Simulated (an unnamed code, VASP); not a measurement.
# Cr2CuSe4: VASP beside the unnamed code

One calculation is typed for both programs; each brings its own data sets and cutoff. How far apart do they land? The cell is taken from a series of VASP runs on this material, whose earlier steps may have relaxed, scaled or displaced it; both programs get it as it stands.

Calculated with the unnamed code; plane waves, with VASP 6.6.1 beside it; single point at PBE, DFT+U.

In doubt: warnings of the run leave room for a lower electronic state, so energies may not be the lowest and differences between runs may mislead.

## 1. Set-up

Symmetry: Fd-3m, No. 227, cubic system. Conventional cell: a = 10.337 Å, b = 10.337 Å, c = 10.337 Å, α = 90.00°, β = 90.00°, γ = 90.00°. Nearest to Cr lie 6 Se at 2.51 Å. Nearest to Cu lie 4 Se at 2.37 Å. Nearest to Se lie 1 Cu at 2.37 Å and 3 Cr at 2.51 Å. Farther neighbours and most contacts between anions are not listed.

As a file:

```xyz
14
Lattice="0.0000 5.1685 5.1685 5.1685 0.0000 5.1685 5.1685 5.1685 0.0000" Properties=species:S:1:pos:R:3 pbc="T T T"
Cr    1.2921    1.2921    1.2921
Cr    1.2921    3.8764    3.8764
Cr    3.8764    3.8764    1.2921
Cr    3.8764    1.2921    3.8764
Cu    7.7527    7.7527    7.7527
Cu    5.1685    5.1685    5.1685
Se    9.1213    9.1213    9.1213
Se    3.8000    6.5370    6.5370
Se    6.3842    6.3842    9.1213
Se    6.5370    3.8000    6.5370
Se    9.1213    6.3842    6.3842
Se    3.8000    3.8000    3.8000
Se    6.3842    9.1213    6.3842
Se    6.5370    6.5370    3.8000
```

## 2. VASP: single point, PBE, DFT+U

With cell and atoms fixed, the geometry can't cause a difference; cores, projectors, grids and the points listed under the comparison can.

Lines of VASP's logs that name or quote its potential files are left out.

Contents of INCAR:

```
SYSTEM = Cr2CuSe4
PREC = Normal
ENCUT = 360
EDIFF = 1E-06
NELM = 150
ISMEAR = -1
SIGMA = 0.1
LREAL = .FALSE.
ALGO = Normal
GGA = PE
NBANDS = 81
ISPIN = 2
MAGMOM = 3 3 3 -3 1 -1 0 0 0 0 0 0 0 0
LDAU = .TRUE.
LDAUTYPE = 2
LDAUL = 2 2 -1
LDAUU = 3.5 6 0
LDAUJ = 0 0 0
LDAUPRINT = 1
LASPH = .TRUE.
LMAXMIX = 4
LORBIT = 11
LWAVE = .FALSE.
LCHARG = .FALSE.
KPAR = 4
AMIX = 0.2
BMIX = 1E-04
AMIX_MAG = 0.8
BMIX_MAG = 1E-04
```

Contents of POSCAR:

```
Cr2CuSe4
1.0
    0.0000000000      5.1685000000      5.1685000000
    5.1685000000      0.0000000000      5.1685000000
    5.1685000000      5.1685000000      0.0000000000
Cr Cu Se
4 2 8
Direct
    0.1250000000      0.1250000000      0.1250000000
    0.6250000000      0.1250000000      0.1250000000
    0.1250000000      0.1250000000      0.6250000000
    0.1250000000      0.6250000000      0.1250000000
    0.7500000000      0.7500000000      0.7500000000
    0.5000000000      0.5000000000      0.5000000000
    0.8823900000      0.8823900000      0.8823900000
    0.8971700000      0.3676100000      0.3676100000
    0.8823900000      0.8823900000      0.3528300000
    0.3676100000      0.8971700000      0.3676100000
    0.3528300000      0.8823900000      0.8823900000
    0.3676100000      0.3676100000      0.3676100000
    0.8823900000      0.3528300000      0.8823900000
    0.3676100000      0.3676100000      0.8971700000
```

Contents of KPOINTS:

```
Automatic mesh
0
Gamma
4 4 4
0 0 0
```

Potentials, in the order of the species: Cr_pv, Cu and Se (PBE family, release 64).

On the command line:

```bash
$ mpirun -np 4 vasp_std
```

Numbers of over 12 decimals in the logs are rounded to 6 here.

What it wrote:

```text
[banner, memory and clock lines left out]
running    4 mpi-ranks, on    1 nodes
 distrk:  each k-point on    1 cores,    4 groups
 distr:  one band on    1 cores,    1 groups

 POSCAR found type information on POSCAR CrCuSe
 POSCAR found :  3 types and      14 ions
 LDA part: xc-table for (Slater+PW92), standard interpolation
 POSCAR, INCAR and KPOINTS ok, starting setup
 FFT: planning ... GRIDC
 FFT: planning ... GRID_SOFT
 FFT: planning ... GRID
 WAVECAR not read
 entering main loop
       N       E                     dE             d eps       ncg     rms          rms(c)
DAV:   1     0.113645326514E+04    0.11365E+04   -0.45777E+04  4644   0.119E+03
DAV:   2     0.965246108127E+02   -0.10399E+04   -0.98485E+03  4252   0.370E+02
DAV:   3    -0.573898773823E+02   -0.15391E+03   -0.13788E+03  4920   0.146E+02
DAV:   4    -0.694097517352E+02   -0.12020E+02   -0.11833E+02  5520   0.435E+01
DAV:   5    -0.699833456734E+02   -0.57359E+00   -0.57217E+00  5632   0.992E+00    0.296E+01
DAV:   6    -0.679834851196E+02    0.19999E+01   -0.36719E+01  6028   0.394E+01    0.212E+01
DAV:   7    -0.666884417443E+02    0.12950E+01   -0.80774E+00  6309   0.515E+01    0.110E+01
DAV:   8    -0.672476449864E+02   -0.55920E+00   -0.16609E+00  6344   0.135E+01    0.834E+00
DAV:   9    -0.673106379093E+02   -0.62993E-01   -0.55668E-01  6444   0.766E+00    0.489E+00
DAV:  10    -0.673882827753E+02   -0.77645E-01   -0.17485E-01  6304   0.641E+00    0.254E+00
DAV:  11    -0.674134779841E+02   -0.25195E-01   -0.61840E-02  6085   0.263E+00    0.755E-01
DAV:  12    -0.674140143889E+02   -0.53640E-03   -0.15617E-02  6391   0.243E+00    0.306E-01
DAV:  13    -0.674150069996E+02   -0.99261E-03   -0.55428E-03  6671   0.964E-01    0.176E-01
DAV:  14    -0.674155160773E+02   -0.50908E-03   -0.15838E-03  6296   0.395E-01    0.106E-01
DAV:  15    -0.674157144296E+02   -0.19835E-03   -0.28846E-04  6086   0.175E-01    0.654E-02
DAV:  16    -0.674158193443E+02   -0.10491E-03   -0.12397E-04  6712   0.192E-01    0.295E-02
DAV:  17    -0.674158359266E+02   -0.16582E-04   -0.54138E-05  5975   0.444E-02    0.170E-02
DAV:  18    -0.674158332441E+02    0.26825E-05   -0.61279E-06  5424   0.303E-02    0.746E-03
DAV:  19    -0.674158343386E+02   -0.10945E-05   -0.13060E-06  2950   0.683E-03    0.422E-03
DAV:  20    -0.674158349801E+02   -0.64153E-06   -0.83796E-07  2776   0.477E-03
   1 F= -.67415835E+02 E0= -.67339131E+02  d E =-.153409E+00  mag=     5.4832
```

Parts of OUTCAR (step 2):

```text
ion  position               nearest neighbor table
   1  0.125  0.125  0.125-   8 2.51   9 2.51  10 2.51  11 2.51  13 2.51  14 2.51
   2  0.625  0.125  0.125-   7 2.51  12 2.51  10 2.51   9 2.51  13 2.51  14 2.51
   3  0.125  0.125  0.625-   7 2.51  12 2.51  10 2.51  11 2.51   8 2.51  13 2.51
   4  0.125  0.625  0.125-   7 2.51  12 2.51   9 2.51  11 2.51   8 2.51  14 2.51
   5  0.750  0.750  0.750-   7 2.37   9 2.37  11 2.37  13 2.37
   6  0.500  0.500  0.500-   8 2.37  10 2.37  12 2.37  14 2.37
   7  0.882  0.882  0.882-   5 2.37   3 2.51   4 2.51   2 2.51
   8  0.897  0.368  0.368-   6 2.37   1 2.51   4 2.51   3 2.51
   9  0.882  0.882  0.353-   5 2.37   1 2.51   4 2.51   2 2.51
  10  0.368  0.897  0.368-   6 2.37   1 2.51   3 2.51   2 2.51
  11  0.353  0.882  0.882-   5 2.37   1 2.51   4 2.51   3 2.51
  12  0.368  0.368  0.368-   6 2.37   3 2.51   4 2.51   2 2.51
  13  0.882  0.353  0.882-   5 2.37   1 2.51   3 2.51   2 2.51
  14  0.368  0.368  0.897-   6 2.37   1 2.51   4 2.51   2 2.51

  LATTYP: Found a face centered cubic cell.
 ALAT       =    10.3370000000

 Subroutine GETGRP returns: Found 48 space group operations
 (whereof 24 operations were pure point group operations)

The static configuration has the point symmetry T_d .
 The point group associated with its full space group is O_h .

 Found     13 irreducible k-points:

   k-points           NKPTS =     13   k-points in BZ     NKDIM =     13   number of bands    NBANDS=     81

   dimension x,y,z NGX =    36 NGY =   36 NGZ =   36
   dimension x,y,z NGXF=    72 NGYF=   72 NGZF=   72

   ENCUT  =  360.0 eV  26.46 Ry    5.14 a.u.  11.31 11.31 11.31*2*pi/ulx,y,z

   NELECT =     118.0000    total number of electrons

 k-points in reciprocal lattice and weights: Automatic mesh
   0.00000000  0.00000000  0.00000000       0.016
   0.25000000  0.00000000  0.00000000       0.094
   0.00000000  0.25000000  0.00000000       0.031
   0.50000000  0.00000000  0.00000000       0.047
   0.00000000  0.50000000  0.00000000       0.016
   0.25000000  0.25000000  0.00000000       0.094
   0.50000000  0.25000000  0.00000000       0.094
   0.00000000  0.50000000  0.25000000       0.094
   0.25000000  0.00000000  0.50000000       0.188
  -0.25000000  0.25000000  0.00000000       0.094
   0.25000000  0.00000000 -0.25000000       0.094
   0.50000000  0.50000000  0.00000000       0.047
  -0.25000000  0.50000000  0.25000000       0.094

atom =   1  type =  1  l = 2

 onsite density matrix

spin component  1

  0.9027 -0.0016 -0.0089 -0.0006 -0.0007
 -0.0016  0.9027  0.0038 -0.0006 -0.0080
 -0.0089  0.0038  0.4489  0.0000 -0.0103
 -0.0006 -0.0006  0.0000  0.9038  0.0000
 -0.0007 -0.0080 -0.0103  0.0000  0.4370

spin component  2

  0.0323  0.0003 -0.0009  0.0007 -0.0002
  0.0003  0.0323  0.0002  0.0007 -0.0009
 -0.0009  0.0002  0.2023 -0.0006  0.0047
  0.0007  0.0007 -0.0006  0.0278 -0.0011
 -0.0002 -0.0009  0.0047 -0.0011  0.2077

 occupancies and eigenvectors

  o =  0.0276  v =  0.0000  0.0000  0.0000  0.0000  0.0000  0.1284  0.1284 -0.0028 -0.9833 -0.0049      0.0000  0.0000  0.0000  0.0000  0.0000  0.0000  0.0000  0.0000  0.0000  0.0000
  o =  0.0319  v =  0.0000  0.0000  0.0000  0.0000  0.0000  0.7071 -0.7071  0.0046  0.0000 -0.0026      0.0000  0.0000  0.0000  0.0000  0.0000  0.0000  0.0000  0.0000  0.0000  0.0000
  o =  0.0328  v =  0.0000  0.0000  0.0000  0.0000  0.0000 -0.6953 -0.6953 -0.0031 -0.1816 -0.0053      0.0000  0.0000  0.0000  0.0000  0.0000  0.0000  0.0000  0.0000  0.0000  0.0000
  o =  0.1996  v =  0.0000  0.0000  0.0000  0.0000  0.0000  0.0037 -0.0037 -0.8660 -0.0000  0.5000      0.0000  0.0000  0.0000  0.0000  0.0000  0.0000  0.0000  0.0000  0.0000  0.0000
  o =  0.2104  v =  0.0000  0.0000  0.0000  0.0000  0.0000 -0.0036 -0.0036  0.5000 -0.0067  0.8660      0.0000  0.0000  0.0000  0.0000  0.0000  0.0000  0.0000  0.0000  0.0000  0.0000
  o =  0.4309  v =  0.0107  0.0107  0.4999 -0.0001  0.8659  0.0000  0.0000  0.0000  0.0000  0.0000      0.0000  0.0000  0.0000  0.0000  0.0000  0.0000  0.0000  0.0000  0.0000  0.0000
  o =  0.4546  v = -0.0163  0.0163 -0.8658  0.0000  0.4999  0.0000  0.0000  0.0000  0.0000  0.0000      0.0000  0.0000  0.0000  0.0000  0.0000  0.0000  0.0000  0.0000  0.0000  0.0000
  o =  0.9010  v = -0.6777 -0.6777  0.0072 -0.2848  0.0125  0.0000  0.0000  0.0000  0.0000  0.0000      0.0000  0.0000  0.0000  0.0000  0.0000  0.0000  0.0000  0.0000  0.0000  0.0000
  o =  0.9041  v = -0.2014 -0.2014  0.0022  0.9586  0.0038  0.0000  0.0000  0.0000  0.0000  0.0000      0.0000  0.0000  0.0000  0.0000  0.0000  0.0000  0.0000  0.0000  0.0000  0.0000
  o =  0.9046  v = -0.7069  0.7069  0.0200 -0.0000 -0.0115  0.0000  0.0000  0.0000  0.0000  0.0000      0.0000  0.0000  0.0000  0.0000  0.0000  0.0000  0.0000  0.0000  0.0000  0.0000

atom =   2  type =  1  l = 2

 onsite density matrix

spin component  1

  0.9038  0.0006  0.0000 -0.0006 -0.0000
  0.0006  0.9027  0.0050  0.0016 -0.0073
  0.0000  0.0050  0.4310 -0.0050  0.0000
[...]
o =  0.9516  v =  0.0000  0.0000  0.0000  0.0000  0.0000 -0.2777  0.1389  0.9404 -0.1389 -0.0000      0.0000  0.0000  0.0000  0.0000  0.0000  0.0000  0.0000  0.0000  0.0000  0.0000

 average (electrostatic) potential at core
       1 -71.6362       2 -71.6362       3 -71.6362       4 -71.6835       5 -64.5855
       6 -64.5855       7 -53.3666       8 -53.3667       9 -53.3666      10 -53.3773
      11 -53.3666      12 -53.3667      13 -53.3773      14 -53.3667

 E-fermi :   4.4018

 spin component 1
 k-point     1 :       0.0000    0.0000    0.0000
  band No.  band energies     occupation
    ...
     56       3.0481      1.00000
     57       3.0498      1.00000
     58       3.0937      1.00000
     59       3.6532      0.99944
     60       3.6532      0.99944
     61       5.1268      0.00071
     62       5.1268      0.00071
     63       5.1303      0.00069
     64       6.6772      0.00000
     65       6.7672      0.00000
    ...

 k-point     2 :       0.2500    0.0000    0.0000
  band No.  band energies     occupation
    ...
     57       3.2664      0.99999
     58       3.3410      0.99998
     59       3.4405      0.99993
     60       3.6875      0.99921
     61       4.1490      0.92607
     62       4.9415      0.00451
     63       4.9809      0.00305
     64       6.3521      0.00000
     65       6.5780      0.00000
     66       6.5824      0.00000
    ...

 k-point     3 :       0.0000    0.2500    0.0000
  band No.  band energies     occupation
    ...
     57       3.1618      1.00000
     58       3.2365      0.99999
     59       3.7359      0.99872
     60       3.7359      0.99872
     61       4.1841      0.89812
     62       4.9143      0.00591
     63       4.9143      0.00591
     64       6.2907      0.00000
     65       6.6080      0.00000
     66       6.6080      0.00000
    ...

 k-point     4 :       0.5000    0.0000    0.0000
  band No.  band energies     occupation
    ...
     57       3.3017      0.99998
     58       3.3157      0.99998
     59       3.4243      0.99994
     60       3.8619      0.99550
     61       4.1685      0.91154
     62       4.4961      0.28018
     63       4.4962      0.28013
     64       6.0390      0.00000
     65       6.3800      0.00000
     66       6.5035      0.00000
    ...

 k-point     5 :       0.0000    0.5000    0.0000
  band No.  band energies     occupation
    ...
     57       3.3508      0.99997
     58       3.4212      0.99994
     59       3.4383      0.99993
     60       4.0405      0.97374
     61       4.0405      0.97372
     62       4.4872      0.29861
     63       4.4872      0.29858
     64       6.0427      0.00000
     65       6.2680      0.00000
     66       6.2680      0.00000
    ...

 k-point     6 :       0.2500    0.2500    0.0000
  band No.  band energies     occupation
    ...
     57       3.3075      0.99998
     58       3.3960      0.99996
     59       3.5440      0.99981
     60       3.5708      0.99975
     61       4.0601      0.96824
     62       4.8011      0.01811
     63       4.8291      0.01375
     64       6.0832      0.00000
     65       6.2398      0.00000
     66       6.2780      0.00000
    ...

  Total        8.7021078      8.7021078      8.7021078      0.3758805      0.3758805     -0.3758805
  in kB       50.4907107     50.4907107     50.4907107      2.1809052      2.1809052     -2.1809052
  external PRESSURE =      50.4907107 kB  Pullay stress =       0.0000000 kB

  energy-cutoff  :      360.00
  volume of cell :      276.14
      direct lattice vectors                 reciprocal lattice vectors
     0.000000000  5.168500000  5.168500000    -0.096739866  0.096739866  0.096739866
     5.168500000  0.000000000  5.168500000     0.096739866 -0.096739866  0.096739866
     5.168500000  5.168500000  0.000000000     0.096739866  0.096739866 -0.096739866

 POSITION                                       TOTAL-FORCE (eV/Angst)
 -----------------------------------------------------------------------------------
      1.29212      1.29212      1.29212        -0.000000     -0.000005     -0.000000
      1.29212      3.87638      3.87638        -0.000000      0.000000      0.000005
      3.87638      3.87638      1.29212         0.000005      0.000000     -0.000000
      3.87638      1.29212      3.87638        -0.000004      0.000004     -0.000004
      7.75275      7.75275      7.75275         0.008810     -0.008810      0.008810
      5.16850      5.16850      5.16850        -0.008814      0.008814     -0.008814
      9.12127      9.12127      9.12127        -0.225113     -0.259009     -0.225113
      3.79998      6.53702      6.53702         0.225138     -0.225138     -0.259027
      6.38423      6.38423      9.12127         0.259009      0.225113     -0.225113
      6.53702      3.79998      6.53702        -0.176297      0.176297     -0.176297
      9.12127      6.38423      6.38423        -0.225113      0.225113      0.259009
      3.79998      3.79998      3.79998         0.225138      0.259027      0.225138
      6.38423      9.12127      6.38423         0.176267     -0.176267      0.176267
      6.53702      6.53702      3.79998        -0.259027     -0.225138      0.225138
 -----------------------------------------------------------------------------------
    total drift:                                0.000001     -0.000001      0.000001

  FREE ENERGIE OF THE ION-ELECTRON SYSTEM (eV)
  ---------------------------------------------------
  free  energy   TOTEN  =       -67.4158349801 eV

  energy  without entropy=      -67.2624261546  energy(sigma->0) =      -67.33913057

 total charge
# of ion       s       p       d       tot
------------------------------------------
    1        0.289   6.270   4.072  10.631
    2        0.289   6.270   4.072  10.631
    3        0.289   6.270   4.072  10.631
    4        0.289   6.271   4.067  10.627
    5        0.374   0.343   9.416  10.133
    6        0.374   0.343   9.416  10.133
    7        1.452   2.402   0.042   3.895
    8        1.452   2.402   0.042   3.895
    9        1.452   2.402   0.042   3.895
   10        1.452   2.400   0.042   3.894
   11        1.452   2.402   0.042   3.895
   12        1.452   2.402   0.042   3.895
   13        1.452   2.400   0.042   3.894
   14        1.452   2.402   0.042   3.895
--------------------------------------------------
tot         13.519  44.975  35.450  93.944

 magnetization (x)
# of ion       s       p       d       tot
------------------------------------------
    1        0.037   0.033   3.084   3.154
    2        0.037   0.033   3.084   3.154
    3        0.037   0.033   3.084   3.154
    4       -0.020  -0.030  -3.022  -3.072
    5        0.002  -0.002  -0.042  -0.041
    6        0.002  -0.002  -0.042  -0.041
    7       -0.003  -0.086   0.003  -0.086
    8       -0.003  -0.086   0.003  -0.086
    9       -0.003  -0.086   0.003  -0.086
   10       -0.008  -0.164   0.008  -0.164
   11       -0.003  -0.086   0.003  -0.086
   12       -0.003  -0.086   0.003  -0.086
   13       -0.008  -0.164   0.008  -0.164
   14       -0.003  -0.086   0.003  -0.086
--------------------------------------------------
tot          0.059  -0.778   6.180   5.461

[... 6 further parts left out ...]
```

The k-mesh is coarse for a metal.

The run ends at a pressure of 5.05 GPa, with forces up to 0.41 eV/Å.

(Part 1 of 2 ends here.)

[Lines on the potential files, build, host, timing and source positions are cut from VASP's logs without a mark.]

[Logs are printed without paths, hosts, clocks, repeated set-up lines and the standing remarks that a program may print on its own settings, such as how far it seeks lower states.]

[Hosts, paths, dates, database ids (printed as entryN), source tags and the programs' standing remarks are cut or masked in the printed files.]
